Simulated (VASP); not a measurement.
# Ge2H4W (I4/mmm) in VASP: single point with r2SCAN

Aim: the single point of Ge2H4W with r2SCAN.

Program: VASP 6.6.1. These are calculated values, not measurements. Logs are shortened: lines on timing, memory, paths and dates and some standing lists are left out, and cuts for length are marked.

## Step 1: The cell of the first run

It takes space group I4/mmm (No. 139, tetragonal). The conventional cell has a = 3.324 Å, b = 3.324 Å, c = 8.179 Å, α = 90.00°, β = 90.00°, γ = 90.00°. Within 2.0 Å of Ge (site symmetry 4mm) lie 4 H at 1.52 Å. Within 2.5 Å of W (site symmetry 4/mmm) lie 8 H at 1.90 Å. Within 1.4 Å of H (site symmetry m2m) lie 2 H at 1.04 Å.

## Step 2: Single point, r2SCAN

POSCAR reads:

```
Ge2H4W
1.0
   -1.6617571503      1.6617571503      4.0892579053
    1.6617571503     -1.6617571503      4.0892579053
    1.6617571503      1.6617571503     -4.0892579053
Ge W H
2 1 4
Direct
    0.3377759005      0.3377759005      1.0000000000
    0.6622240995      0.6622240995      0.0000000000
    0.0000000000      0.0000000000      1.0000000000
    0.2777777778      0.5000000000      0.7777777778
    0.7222222222      0.5000000000      0.2222222222
    0.5000000000      0.7222222222      0.2222222222
    0.5000000000      0.2777777778      0.7777777778
```

INCAR.step1 reads:

```
SYSTEM = Ge2H4W
PREC = Accurate
ENCUT = 550
ISMEAR = 0
SIGMA = 0.1
LREAL = .FALSE.
LASPH = .TRUE.
NELM = 120
NBANDS = 32
GGA = PE
ALGO = Normal
EDIFF = 1E-5
LWAVE = .TRUE.
LCHARG = .FALSE.
GGA_COMPAT = .FALSE.
```

INCAR.step2 reads:

```
SYSTEM = Ge2H4W
PREC = Accurate
ENCUT = 550
EDIFF = 1E-6
ISMEAR = 0
SIGMA = 0.1
LREAL = .FALSE.
LASPH = .TRUE.
NELM = 120
ALGO = Normal
ISIF = 2
LWAVE = .FALSE.
LCHARG = .TRUE.
METAGGA = R2SCAN
LMIXTAU = .TRUE.
LELF = .TRUE.
LVHAR = .TRUE.
NBANDS = 32
ISTART = 1
GGA_COMPAT = .FALSE.
```

KPOINTS reads:

```
regular mesh
0
G
  8 8 8
  0 0 0
```

Potentials or basis: VASP PAW PBE potentials, release 64 (Ge_d, W_sv, H).

On the command line:

```console
> cat potpaw_PBE.64/Ge_d/POTCAR potpaw_PBE.64/W_sv/POTCAR potpaw_PBE.64/H/POTCAR > POTCAR
> cp INCAR.step1 INCAR
> mpirun -np 1 vasp_std > vasp.out
> cp INCAR.step2 INCAR
> mpirun -np 1 vasp_std > vasp.out
```

OUTCAR:

```text
SYSTEM = Ge2H4W
   PREC = Accurate
   ENCUT = 550
   EDIFF = 1E-6
   ISMEAR = 0
   LREAL = .FALSE.
   LASPH = .TRUE.
   NELM = 120
   ISIF = 2
   METAGGA = R2SCAN
   ISTART = 1

 ion  position               nearest neighbor table
   1  0.338  0.338  0.000-   4 1.52   5 1.52   6 1.52   7 1.52   2 2.65   3 2.70   3 2.70   3 2.70
                             3 2.70   2 2.75   2 2.75   2 2.75   2 2.75   3 2.76
   2  0.662  0.662  0.000-   4 1.52   5 1.52   6 1.52   7 1.52   1 2.65   3 2.70   3 2.70   3 2.70
                             3 2.70   1 2.75   1 2.75   1 2.75   1 2.75   3 2.76
   3  0.000  0.000  0.000-   4 1.90   7 1.90   5 1.90   6 1.90   4 1.90   5 1.90   7 1.90   6 1.90
                             1 2.70   2 2.70   2 2.70   1 2.70   1 2.70   1 2.70   2 2.70   2 2.70
   4  0.278  0.500  0.778-   1 1.52   2 1.52   3 1.90   3 1.90
   5  0.722  0.500  0.222-   1 1.52   2 1.52   3 1.90   3 1.90
   6  0.500  0.722  0.222-   1 1.52   2 1.52   3 1.90   3 1.90
   7  0.500  0.278  0.778-   1 1.52   2 1.52   3 1.90   3 1.90

  LATTYP: Found a body centered tetragonal cell.
 ALAT       =     3.3235143006
 C/A-ratio  =     2.4608035564

  Lattice vectors:

 A1 = (  -1.6617571503,   1.6617571503,   4.0892579053)
 A2 = (   1.6617571503,  -1.6617571503,   4.0892579053)
 A3 = (   1.6617571503,   1.6617571503,  -4.0892579053)

Analysis of symmetry for initial positions (statically):
=====================================================================
 Subroutine PRICEL returns:
 Original cell was already a primitive cell.

 Routine SETGRP: Setting up the symmetry group for a
 body centered tetragonal supercell.

 Subroutine GETGRP returns: Found 16 space group operations
 (whereof 16 operations were pure point group operations)
 out of a pool of 16 trial point group operations.

The static configuration has the point symmetry D_4h.

Analysis of symmetry for dynamics (positions and initial velocities):
=====================================================================
 Subroutine PRICEL returns:
 Original cell was already a primitive cell.

 Routine SETGRP: Setting up the symmetry group for a
 body centered tetragonal supercell.

 Subroutine GETGRP returns: Found 16 space group operations
 (whereof 16 operations were pure point group operations)
 out of a pool of 16 trial point group operations.

The dynamic configuration has the point symmetry D_4h.

 Subroutine INISYM returns: Found 16 space group operations
 (whereof 16 operations are pure point group operations),
 and found     1 'primitive' translations

----------------------------------------------------------------------------------------

                                     Primitive cell

  volume of cell :      45.1689

  direct lattice vectors                    reciprocal lattice vectors
    -1.661757150  1.661757150  4.089257905     0.000000000  0.300886324  0.122271574
     1.661757150 -1.661757150  4.089257905     0.300886324  0.000000000  0.122271574
     1.661757150  1.661757150 -4.089257905     0.300886324  0.300886324  0.000000000

  length of vectors
     4.716450346  4.716450346  4.716450346     0.324781338  0.324781338  0.425517520

  position of ions in fractional coordinates (direct lattice)
     0.337775900  0.337775900  0.000000000
     0.662224100  0.662224100  0.000000000
     0.000000000  0.000000000  0.000000000
     0.277777778  0.500000000  0.777777778
     0.722222222  0.500000000  0.222222222
     0.500000000  0.722222222  0.222222222
     0.500000000  0.277777778  0.777777778

  ion indices of the primitive-cell ions
   primitive index   ion index
                 1           1
                 2           2
                 3           3
                 4           4
                 5           5
                 6           6
                 7           7

----------------------------------------------------------------------------------------

 KPOINTS: regular mesh

Automatic generation of k-mesh.
 Grid dimensions read from file:
 generate k-points for:    8    8    8

 Generating k-lattice:

  Cartesian coordinates                     Fractional coordinates (reciprocal lattice)
     0.000000000  0.037610790  0.015283947     0.125000000 -0.000000000  0.000000000
     0.037610790  0.000000000  0.015283947    -0.000000000  0.125000000  0.000000000
     0.037610790  0.037610790  0.000000000     0.000000000  0.000000000  0.125000000

  Length of vectors
     0.040597667  0.040597667  0.053189690

  Shift w.r.t. Gamma in fractional coordinates (k-lattice)
     0.000000000  0.000000000  0.000000000

 Subroutine IBZKPT returns following result:
 ===========================================

 Found     59 irreducible k-points:

 Following reciprocal coordinates:
            Coordinates               Weight
  0.000000  0.000000  0.000000      1.000000
  0.125000  0.000000 -0.000000      8.000000
  0.250000  0.000000 -0.000000      8.000000
  0.375000  0.000000  0.000000      8.000000
  0.500000  0.000000 -0.000000      4.000000
  0.125000  0.125000 -0.000000      8.000000
[... 16 lines left out ...]
  0.250000  0.125000  0.125000     16.000000
  0.375000  0.125000  0.125000      8.000000
 [... further k-points ...]
   k-points           NKPTS =     59   k-points in BZ     NKDIM =     59   number of bands    NBANDS=     32
   number of dos      NEDOS =    301   number of ions     NIONS =      7
   total plane-waves  NPLWV =  46656
   dimension x,y,z NGX =    36 NGY =   36 NGZ =   36
   dimension x,y,z NGXF=    72 NGYF=   72 NGZF=   72
   ions per type =               2   1   4
   NGX,Y,Z   is equivalent  to a cutoff of  12.69, 12.69, 12.69 a.u.
   NGXF,Y,Z  is equivalent  to a cutoff of  25.38, 25.38, 25.38 a.u.
 SYSTEM =  Ge2H4W
   PREC   = accura    normal or accurate (medium, high low for compatibility)
   ISTART =      1    job   : 0-new  1-cont  2-samecut
   ICHARG =      0    charge: 1-file 2-atom 10-const
   ISPIN  =      1    spin polarized calculation?
   LNONCOLLINEAR =      F non collinear calculations
   LSORBIT =      F    spin-orbit coupling
   LASPH  =      T    aspherical Exc in radial PAW
   ENCUT  =  550.0 eV  40.42 Ry    6.36 a.u.   9.02  9.02  9.02*2*pi/ulx,y,z
   NELM   =    120;   NELMIN=  2; NELMDL=  0     # of ELM steps
   EDIFF  = 0.1E-05   stopping-criterion for ELM
   LREAL  =      F    real-space projection
   EDIFFG = 0.1E-04   stopping-criterion for IOM
   NSW    =      0    number of steps for IOM
   IBRION =     -1    ionic relax: 0-MD 1-quasi-New 2-CG
   NFREE  =      0    steps in history (QN), initial steepest desc. (CG)
   ISIF   =      2    stress and relaxation
   ISYM   =      2    0-nonsym 1-usesym 2-fastsym
   POTIM  = 0.5000    time-step for ionic-motion
   TEBEG  =    0.0;   TEEND  =   0.0 temperature during run
   PSTRESS=    0.0 pullay stress
   NELECT =      46.0000    total number of electrons
   NUPDOWN=      -1.0000    fix difference up-down
   EMIN   =  10.00;   EMAX   =-10.00  energy-range for DOS
   EFERMI =   0.00;   METHOD = LEGACY
   ISMEAR =     0;   SIGMA  =   0.10  broadening in eV -4-tet -1-fermi 0-gaus
   EFERMI_NEDOS =   21; number of points for ismear=-14 and -15
   IALGO  =     38    algorithm
   IMIX   =      4    mixing-type and parameters
     AMIX     =   0.40;   BMIX     =  1.00
     AMIX_MAG =   1.60;   BMIX_MAG =  1.00
  volume/ion in A,a.u.               =       6.45        43.54
  Fermi-wavevector in a.u.,A,eV,Ry     =   1.647078  3.112527 36.910794  2.712867
  Thomas-Fermi vector in A             =   2.736598
   LORBIT       =      0    0 simple, 1 ext, 2 COOP (PROOUT), +10 PAW based schemes
   METAGGA = R2SCAN    functional components
   LHFCALC =     F    Hartree Fock is set to
   AEXX    =    0.0000 exact exchange contribution
   IVDW    =     0    specifies the selected vdW correction
   LEPSILON=     F    determine dielectric tensor
   LRPA    =     F    only Hartree local field effects (RPA)
 non-spin polarized calculation
 Gauss-broadening in eV      SIGMA  =   0.10
  energy-cutoff  :      550.00
  volume of cell :       45.17
 maximum number of plane-waves:      1340
   NGX = 19   NGY = 19   NGZ = 19

 number of electron      45.9999997 magnetization

 Free energy of the ion-electron system (eV)
  ---------------------------------------------------
  ext. energy  EPLUGINS =         0.00000000
  ---------------------------------------------------
  free energy    TOTEN  =       -76.43541812 eV

  energy without entropy =      -76.41948568  energy(sigma->0) =      -76.42745190

 E-fermi :  12.7979     XC(G=0): -15.0010

 val. band max:       12.7789873320   @ k =   0.5000   0.1250  -0.0000
 cond. band min:      12.8207438532   @ k =  -0.2500   0.3750   0.1250
 fundamental gap:      0.0417565211
 Fermi energy:        12.7979090275

 k-point     1 :       0.0000    0.0000    0.0000
  band No.  band energies     occupation
      1     -63.9173      2.00000
      2     -27.8377      2.00000
      3     -27.8377      2.00000
      4     -27.5065      2.00000
      5     -14.8407      2.00000
      6     -14.1745      2.00000
[... 24 lines left out ...]
     31      23.7038      0.00000
     32      24.2508      0.00000

 k-point     2 :       0.1250    0.0000   -0.0000
  band No.  band energies     occupation
      1     -63.9163      2.00000
      2     -27.8795      2.00000
      3     -27.8326      2.00000
      4     -27.5040      2.00000
      5     -14.8278      2.00000
      6     -14.1916      2.00000
[... 24 lines left out ...]
     31      23.3545      0.00000
     32      23.6732      0.00000
[... 733 lines left out ...]
     31      20.8091      0.00000
     32      22.3536      0.00000

 k-point    24 :       0.3750    0.1250    0.1250
  band No.  band energies     occupation
      1     -63.9067      2.00000
      2     -28.0794      2.00000
      3     -27.9243      2.00000
      4     -27.4808      2.00000
      5     -14.7822      2.00000
      6     -14.2643      2.00000
[... 24 lines left out ...]
     31      20.2700      0.00000
     32      22.8840      0.00000

 [... further k-points ...]

------------------------ aborting loop because EDIFF is reached ----------------------------------------

  FORCE on cell =-STRESS in cart. coord.  units (eV):
  Direction    XX          YY          ZZ          XY          YZ          ZX
  --------------------------------------------------------------------------------------
  -------------------------------------------------------------------------------------
  Total       24.8434168     24.8434168     47.9241304      0.0000000     -0.0000000      0.0000000
  in kB      881.2158551    881.2158551   1699.9072173      0.0000000     -0.0000000      0.0000000
  external PRESSURE =    1154.1129758 kB  Pullay stress =       0.0000000 kB

 VOLUME and BASIS-vectors are now :
 -----------------------------------------------------------------------------
  energy-cutoff  :      550.00
  volume of cell :       45.17
      direct lattice vectors                 reciprocal lattice vectors
    -1.661757150  1.661757150  4.089257905     0.000000000  0.300886324  0.122271574
     1.661757150 -1.661757150  4.089257905     0.300886324  0.000000000  0.122271574
     1.661757150  1.661757150 -4.089257905     0.300886324  0.300886324  0.000000000

 POSITION                                       TOTAL-FORCE (eV/Angst)
 -----------------------------------------------------------------------------------
      0.00000      0.00000      2.76251         0.000000     -0.000000    -15.497875
      0.00000      0.00000      5.41601         0.000000     -0.000000     15.497875
      0.00000      0.00000      0.00000         0.000000     -0.000000      0.000000
      1.66176      0.92320      0.00000         0.000000     -6.095666      0.000000
      0.00000      0.73856      4.08926         0.000000      6.095666     -0.000000
      0.73856      0.00000      4.08926         6.095666     -0.000000     -0.000000
      0.92320      1.66176      0.00000        -6.095666     -0.000000      0.000000
 -----------------------------------------------------------------------------------
    total drift:                                0.000000     -0.000000      0.000000

  FREE ENERGIE OF THE ION-ELECTRON SYSTEM (eV)
  ---------------------------------------------------
  free  energy   TOTEN  =       -76.4354181167 eV

  energy  without entropy=      -76.4194856805  energy(sigma->0) =      -76.42745190
```

Run time: 12 min. Hardware: 1 thread of Oxide Virtual Turin-like, shared host; peak memory 0.24 GiB.

Results:

| Quantity | Value |
| --- | --- |
| Free energy | -76.4354 eV |
| Pressure | 115.4 GPa |
| Largest force | 15.498 eV/Å |
| Band gap on the k mesh | zero (bands 23 and 24 overlap by 1.81 eV) |

Forces on the atoms (eV/Å):
```
Ge    0.000   0.000 -15.498
Ge    0.000   0.000  15.498
W     0.000   0.000   0.000
H     0.000  -6.096   0.000
H     0.000   6.096   0.000
H     6.096   0.000   0.000
H    -6.096   0.000   0.000
```

Caveat: the stress differs along the axes, from 88 to 170 GPa; the PAW data sets were made with another functional, which shifts forces and pressure a little; spin-orbit coupling is left out, which moves the levels of the heavy elements.

The gap in the log of VASP goes by the Fermi energy; the results here count the filled bands.